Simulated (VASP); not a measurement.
# CaB2H8 (Fddd) in VASP: electric field gradients with LDA

Aim: the electric field gradients of CaB2H8 with LDA.

Program: VASP 6.6.1. These are calculated values, not measurements. Logs are shortened: lines on timing, memory, paths and dates and some standing lists are left out, and cuts for length are marked.

### Step 1. The cell of the first run

Symmetry: Fddd, No. 70, orthorhombic system. Conventional cell: a = 7.502 Å, b = 8.790 Å, c = 13.178 Å, α = 90.00°, β = 90.00°, γ = 90.00°. Within 3.1 Å of Ca (site symmetry 222) lie 12 H at 2.31 to 2.61 Å and 6 B at 2.89 to 2.92 Å. B (site symmetry 2) has 4 H at 1.23 to 1.24 Å within 1.6 Å. H (site symmetry 1) has 1 B at 1.23 Å within 1.6 Å. Within 1.7 Å of H (site symmetry 1) lie 1 B at 1.24 Å.

### Step 2. Electric field gradients, LDA

File INCAR:

```
SYSTEM = CaB2H8
PREC     = Accurate       ! precision mode
ENCUT    = 520            ! plane-wave cutoff, eV
EDIFF    = 1E-8           ! SCF threshold, eV
ISMEAR   = 0              ! smearing method
SIGMA    = 0.01           ! smearing width, eV
LREAL    = Auto         
LASPH    = .True.         ! aspherical terms in the spheres
NELM     = 100            ! most SCF steps
ALGO     = Normal         ! electronic algorithm
ISIF     = 2              ! what is computed and relaxed
LWAVE    = .False.        ! write WAVECAR
LCHARG   = .False.        ! write CHGCAR
GGA      = CA             ! functional
LEFG     = .True.       
NBANDS   = 41             ! bands
```

File KPOINTS:

```
regular mesh
0
Gamma
  4 4 4
  0 0 0
```

File POSCAR:

```
CaB2H8
1.0
    0.0000000000      4.3948520000      6.5890680000
    3.7512250000      0.0000000000      6.5890680000
    3.7512250000      4.3948520000      0.0000000000
Ca B H
2 4 16
Direct
    0.5000000000      0.5000000000      0.5000000000
    0.7500000000      0.7500000000      0.7500000000
    0.7189385943      0.7189385943      0.2810614057
    0.2810614057      0.2810614057      0.7189385943
    0.5310614057      0.5310614057      0.9689385943
    0.9689385943      0.9689385943      0.5310614057
    0.3539025761      0.5992909630      0.9200878057
    0.5992909630      0.3539025761      0.1267186552
    0.9200878057      0.1267186552      0.3539025761
    0.1267186552      0.9200878057      0.5992909630
    0.8960974239      0.6507090370      0.3299121943
    0.6507090370      0.8960974239      0.1232813448
    0.3299121943      0.1232813448      0.8960974239
    0.1232813448      0.3299121943      0.6507090370
    0.5285214787      0.8035030536      0.4689352903
    0.8035030536      0.5285214787      0.1990401773
    0.4689352903      0.1990401773      0.5285214787
    0.1990401773      0.4689352903      0.8035030536
    0.7214785213      0.4464969464      0.7810647097
    0.4464969464      0.7214785213      0.0509598227
    0.7810647097      0.0509598227      0.7214785213
    0.0509598227      0.7810647097      0.4464969464
```

Potentials or basis: VASP PAW LDA potentials, release 64 (Ca_sv, B, H).

Run with:

```
cat potpaw_LDA.64/Ca_sv/POTCAR potpaw_LDA.64/B/POTCAR potpaw_LDA.64/H/POTCAR > POTCAR
mpirun -np 1 vasp_std > vasp.out
```

OUTCAR:

```text
SYSTEM = CaB2H8
   PREC = Accurate
   ENCUT = 520
   EDIFF = 1E-8
   ISMEAR = 0
   LREAL = Auto
   LASPH = .True.
   NELM = 100
   ISIF = 2
   GGA = CA

 ion  position               nearest neighbor table
   1  0.500  0.500  0.500-
   2  0.750  0.750  0.750-
   3  0.719  0.719  0.281-  11 1.23  12 1.23  15 1.24  16 1.24
   4  0.281  0.281  0.719-  13 1.23  14 1.23  18 1.24  17 1.24
   5  0.531  0.531  0.969-   7 1.23   8 1.23  19 1.24  20 1.24
   6  0.969  0.969  0.531-   9 1.23  10 1.23  22 1.24  21 1.24
   7  0.354  0.599  0.920-   5 1.23
   8  0.599  0.354  0.127-   5 1.23
   9  0.920  0.127  0.354-   6 1.23
  10  0.127  0.920  0.599-   6 1.23
  11  0.896  0.651  0.330-   3 1.23
  12  0.651  0.896  0.123-   3 1.23
[... 8 lines left out ...]
  21  0.781  0.051  0.721-   6 1.24
  22  0.051  0.781  0.446-   6 1.24

  LATTYP: Found a face centered orthorhombic cell.
 ALAT       =     7.5024500000
 B/A-ratio  =     1.1715778179
 C/A-ratio  =     1.7565110064

  Lattice vectors:

 A1 = (   0.0000000000,   4.3948520000,   6.5890680000)
 A2 = (   3.7512250000,   0.0000000000,   6.5890680000)
 A3 = (   3.7512250000,   4.3948520000,   0.0000000000)

Analysis of symmetry for initial positions (statically):
=====================================================================
 Subroutine PRICEL returns:
 Original cell was already a primitive cell.

 Routine SETGRP: Setting up the symmetry group for a
 face centered orthorhombic supercell.

 Subroutine GETGRP returns: Found  8 space group operations
 (whereof  4 operations were pure point group operations)
 out of a pool of  8 trial point group operations.

The static configuration has the point symmetry D_2 .
 The point group associated with its full space group is D_2h.

Analysis of symmetry for dynamics (positions and initial velocities):
=====================================================================
 Subroutine PRICEL returns:
 Original cell was already a primitive cell.

 Routine SETGRP: Setting up the symmetry group for a
 face centered orthorhombic supercell.

 Subroutine GETGRP returns: Found  8 space group operations
 (whereof  4 operations were pure point group operations)
[... 894 lines left out ...]

------------------------ aborting loop because EDIFF is reached ----------------------------------------

  FORCE on cell =-STRESS in cart. coord.  units (eV):
  Direction    XX          YY          ZZ          XY          YZ          ZX
  --------------------------------------------------------------------------------------
  -------------------------------------------------------------------------------------
  Total       -3.6748565     -3.9146374     -3.6172930      0.0000000      0.0000000      0.0000000
  in kB      -27.1006443    -28.8689358    -26.6761353      0.0000000      0.0000000      0.0000000
  external PRESSURE =     -27.5485718 kB  Pullay stress =       0.0000000 kB

 VOLUME and BASIS-vectors are now :
 -----------------------------------------------------------------------------
  energy-cutoff  :      520.00
  volume of cell :      217.26
      direct lattice vectors                 reciprocal lattice vectors
     0.000000000  4.394852000  6.589068000    -0.133289792  0.113769474  0.075883266
     3.751225000  0.000000000  6.589068000     0.133289792 -0.113769474  0.075883266
     3.751225000  4.394852000  0.000000000     0.133289792  0.113769474 -0.075883266

 POSITION                                       TOTAL-FORCE (eV/Angst)
 -----------------------------------------------------------------------------------
      3.75122      4.39485      6.58907        -0.000000     -0.000000      0.000000
      5.62684      6.59228      9.88360        -0.000000     -0.000000      0.000000
      3.75122      4.39485      9.47427         0.000000     -0.000000     -0.047797
      3.75122      4.39485      3.70387         0.000000     -0.000000      0.047797
      5.62684      6.59228      6.99840        -0.000000     -0.000000      0.047797
      5.62684      6.59228     12.76880        -0.000000     -0.000000     -0.047797
[... 14 lines left out ...]
      2.89759      6.60346      5.48227         0.002303     -0.009506     -0.011020
      4.60486      2.18625      5.48227        -0.002303      0.009506     -0.011020
 -----------------------------------------------------------------------------------
    total drift:                               -0.000000     -0.000000      0.000000

  FREE ENERGIE OF THE ION-ELECTRON SYSTEM (eV)
  ---------------------------------------------------
  free  energy   TOTEN  =       -97.3892880802 eV

  energy  without entropy=      -97.3892880802  energy(sigma->0) =      -97.38928808

 Electric field gradients (V/A^2)
---------------------------------------------------------------------
 ion       V_xx      V_yy      V_zz      V_xy      V_xz      V_yz
---------------------------------------------------------------------
   1      -7.898     6.736     1.162     0.001     0.001     0.001
   2      -7.898     6.736     1.162     0.001     0.001     0.001
   3       1.814    -1.826     0.012     1.181    -0.000    -0.000
   4       1.814    -1.826     0.012    -1.181    -0.000     0.000
   5       1.814    -1.826     0.012     1.181    -0.000    -0.000
   6       1.814    -1.826     0.012    -1.181    -0.000     0.000
[... 14 lines left out ...]
  21       7.957    -8.957     1.000    -0.695   -11.196    -0.485
  22       7.958    -8.958     1.000    -0.695    11.195     0.484
---------------------------------------------------------------------

 Electric field gradients after diagonalization (V/A^2)
 (convention: |V_zz| > |V_xx| > |V_yy|)
----------------------------------------------------------------------
 ion       V_xx      V_yy      V_zz     asymmetry (V_yy - V_xx)/ V_zz
----------------------------------------------------------------------
   1       6.736     1.162    -7.898       0.706
   2       6.736     1.162    -7.898       0.706
   3       2.164     0.012    -2.175       0.989
   4       2.164     0.012    -2.175       0.989
   5       2.164     0.012    -2.175       0.989
   6       2.164     0.012    -2.175       0.989
[... 14 lines left out ...]
  21      -9.278    -6.929    16.206       0.145
  22      -9.277    -6.928    16.205       0.145
----------------------------------------------------------------------

           NMR quadrupolar parameters

 Cq : quadrupolar parameter    Cq=e*Q*V_zz/h
 eta: asymmetry parameters     (V_yy - V_xx)/ V_zz
 Q  : nuclear electric quadrupole moment in mb (millibarn)
----------------------------------------------------------------------
 ion       Cq(MHz)       eta       Q (mb)
----------------------------------------------------------------------
   1      -0.019       0.706       1.000
   2      -0.019       0.706       1.000
   3      -0.005       0.989       1.000
   4      -0.005       0.989       1.000
   5      -0.005       0.989       1.000
   6      -0.005       0.989       1.000
[... 14 lines left out ...]
  21       0.039       0.145       1.000
  22       0.039       0.145       1.000
----------------------------------------------------------------------
```

OSZICAR:

```text
N       E                     dE             d eps       ncg     rms          rms(c)
DAV:   1     0.248921812374E+03    0.24892E+03   -0.20899E+04  1484   0.102E+03
DAV:   2    -0.885085596307E+02   -0.33743E+03   -0.32699E+03  1766   0.264E+02
DAV:   3    -0.107844732117E+03   -0.19336E+02   -0.19241E+02  2247   0.577E+01
DAV:   4    -0.108916548184E+03   -0.10718E+01   -0.10680E+01  2536   0.103E+01
DAV:   5    -0.108960906025E+03   -0.44358E-01   -0.44354E-01  2144   0.138E+00    0.163E+01
DAV:   6    -0.991762638599E+02    0.97846E+01   -0.13411E+01  1865   0.120E+01    0.783E+00
DAV:   7    -0.975406190383E+02    0.16356E+01   -0.48903E+00  2030   0.682E+00    0.276E+00
DAV:   8    -0.974069101723E+02    0.13371E+00   -0.90996E-01  1946   0.338E+00    0.618E-01
DAV:   9    -0.973872387654E+02    0.19671E-01   -0.11201E-01  1926   0.116E+00    0.272E-01
DAV:  10    -0.973903814871E+02   -0.31427E-02   -0.15797E-02  2023   0.409E-01    0.181E-01
DAV:  11    -0.973892964326E+02    0.10851E-02   -0.28605E-03  1920   0.183E-01    0.524E-02
DAV:  12    -0.973892757057E+02    0.20727E-04   -0.50747E-04  1998   0.683E-02    0.112E-02
DAV:  13    -0.973892876493E+02   -0.11944E-04   -0.24751E-05  2392   0.140E-02    0.754E-03
DAV:  14    -0.973892879322E+02   -0.28290E-06   -0.48148E-06  1837   0.753E-03    0.160E-03
DAV:  15    -0.973892880789E+02   -0.14664E-06   -0.30974E-07  1880   0.251E-03    0.592E-04
DAV:  16    -0.973892880802E+02   -0.13338E-08   -0.18069E-08  1639   0.594E-04
   1 F= -.97389288E+02 E0= -.97389288E+02  d E =-.410598E-60
```

Run time: 4.8 min. Hardware: 1 thread of Intel Xeon 6975P-C (Granite Rapids), shared host; peak memory 0.36 GiB.

What came out:

```
Free energy                             : -97.3893 eV
Pressure                                : -2.8 GPa
Largest force                           : 0.048 eV/Å
Band gap on the k mesh                  : 4.55 eV
Largest electric field gradient by atom : Ca -7.9; B -2.2; H +17.5, +16.2 (each value once) V/Å²
```

Forces on the atoms (eV/Å):
```
Ca   0.000  0.000  0.000
Ca   0.000  0.000  0.000
B    0.000  0.000 -0.048
B    0.000  0.000  0.048
B    0.000  0.000  0.048
B    0.000  0.000 -0.048
H   -0.019 -0.021 -0.006
H    0.019  0.021 -0.006
H    0.019 -0.021  0.006
H   -0.019  0.021  0.006
H    0.019  0.021  0.006
H   -0.019 -0.021  0.006
H   -0.019  0.021 -0.006
H    0.019 -0.021 -0.006
H    0.002  0.010 -0.011
H   -0.002 -0.010 -0.011
H   -0.002  0.010  0.011
H    0.002 -0.010  0.011
H   -0.002 -0.010  0.011
H    0.002  0.010  0.011
H    0.002 -0.010 -0.011
H   -0.002  0.010 -0.011
```

Electric field gradients, principal values (V/Å²):
```
atom   least   middle  greatest (by size)
1 Ca   1.162    6.736              -7.898
2 Ca   1.162    6.736              -7.898
 3 B   0.012    2.164              -2.175
 4 B   0.012    2.164              -2.175
 5 B   0.012    2.164              -2.175
 6 B   0.012    2.164              -2.175
 7 H  -7.459  -10.043              17.502
 8 H  -7.460  -10.043              17.503
 9 H  -7.460  -10.043              17.504
10 H  -7.460  -10.042              17.502
11 H  -7.459  -10.043              17.502
12 H  -7.460  -10.043              17.503
13 H  -7.460  -10.043              17.504
14 H  -7.460  -10.042              17.502
15 H  -6.929   -9.276              16.205
16 H  -6.927   -9.278              16.205
17 H  -6.929   -9.278              16.206
18 H  -6.928   -9.277              16.205
19 H  -6.929   -9.276              16.205
20 H  -6.927   -9.278              16.205
21 H  -6.929   -9.278              16.206
22 H  -6.928   -9.277              16.205
```

Caveat: without QUAD_EFG the Cq values of the log hold for a quadrupole moment of 1 mb, not for the nuclei. A k mesh can miss the band edges.
